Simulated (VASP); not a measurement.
# SrTl: single point with PBEsol

The system is SrTl.

```xyz
2
Lattice="4.0218 0.0000 0.0000 0.0000 4.0218 0.0000 0.0000 0.0000 4.0218" Properties=species:S:1:pos:R:3 pbc="T T T"
Sr    0.0000    0.0000    0.0000
Tl    2.0109    2.0109    2.0109
```

```json
{"Program": "VASP 6.6.1", "Task": "single point", "Functional": "PBEsol", "Potentials or basis": "VASP PAW PBE potentials, release 64 (Sr_sv, Tl_d)", "Cutoff": "520 eV", "k mesh": "10 × 10 × 10", "Occupations": "gaussian, width 0.1 eV", "Spin": "no spin polarisation"}
```

```
Pressure               : 0.0 GPa
Band gap on the k mesh : zero (an odd number of electrons rules out a gap without spin polarisation)
```

Levels at points of the mesh, in eV from the Fermi level:
| k point | band 7 | band 8 | band 9 | band 10 | band 11 | band 12 | band 13 | band 14 | band 15 | band 16 |
| --- | --- | --- | --- | --- | --- | --- | --- | --- | --- | --- |
| (0.00, 0.00, 0.00) | -11.33 | -11.33 | -11.33 | -7.96 | 1.20 | 1.20 | 2.89 | 2.89 | 2.89 | 4.44 |
| (0.50, 0.00, 0.00) | -11.35 | -11.32 | -11.29 | -6.41 | -3.03 | 1.57 | 1.60 | 1.60 | 5.09 | 5.97 |
| (0.50, 0.50, 0.00) | -11.39 | -11.37 | -11.20 | -6.01 | -0.85 | -0.85 | 0.93 | 3.72 | 3.72 | 4.63 |
| (0.50, 0.50, 0.50) | -11.39 | -11.19 | -11.19 | -4.71 | -1.49 | -1.49 | -1.49 | 4.38 | 4.38 | 4.38 |

Wall time 55 s on 1 thread of Intel(R) Xeon(R) Platinum 8375C CPU @ 2.90GHz (Ice Lake), with other jobs on the host, peak memory 0.21 GiB.

Caveat: the PAW data sets were made with another functional, which shifts forces and pressure a little; spin-orbit coupling is left out, which moves the levels of the heavy elements.
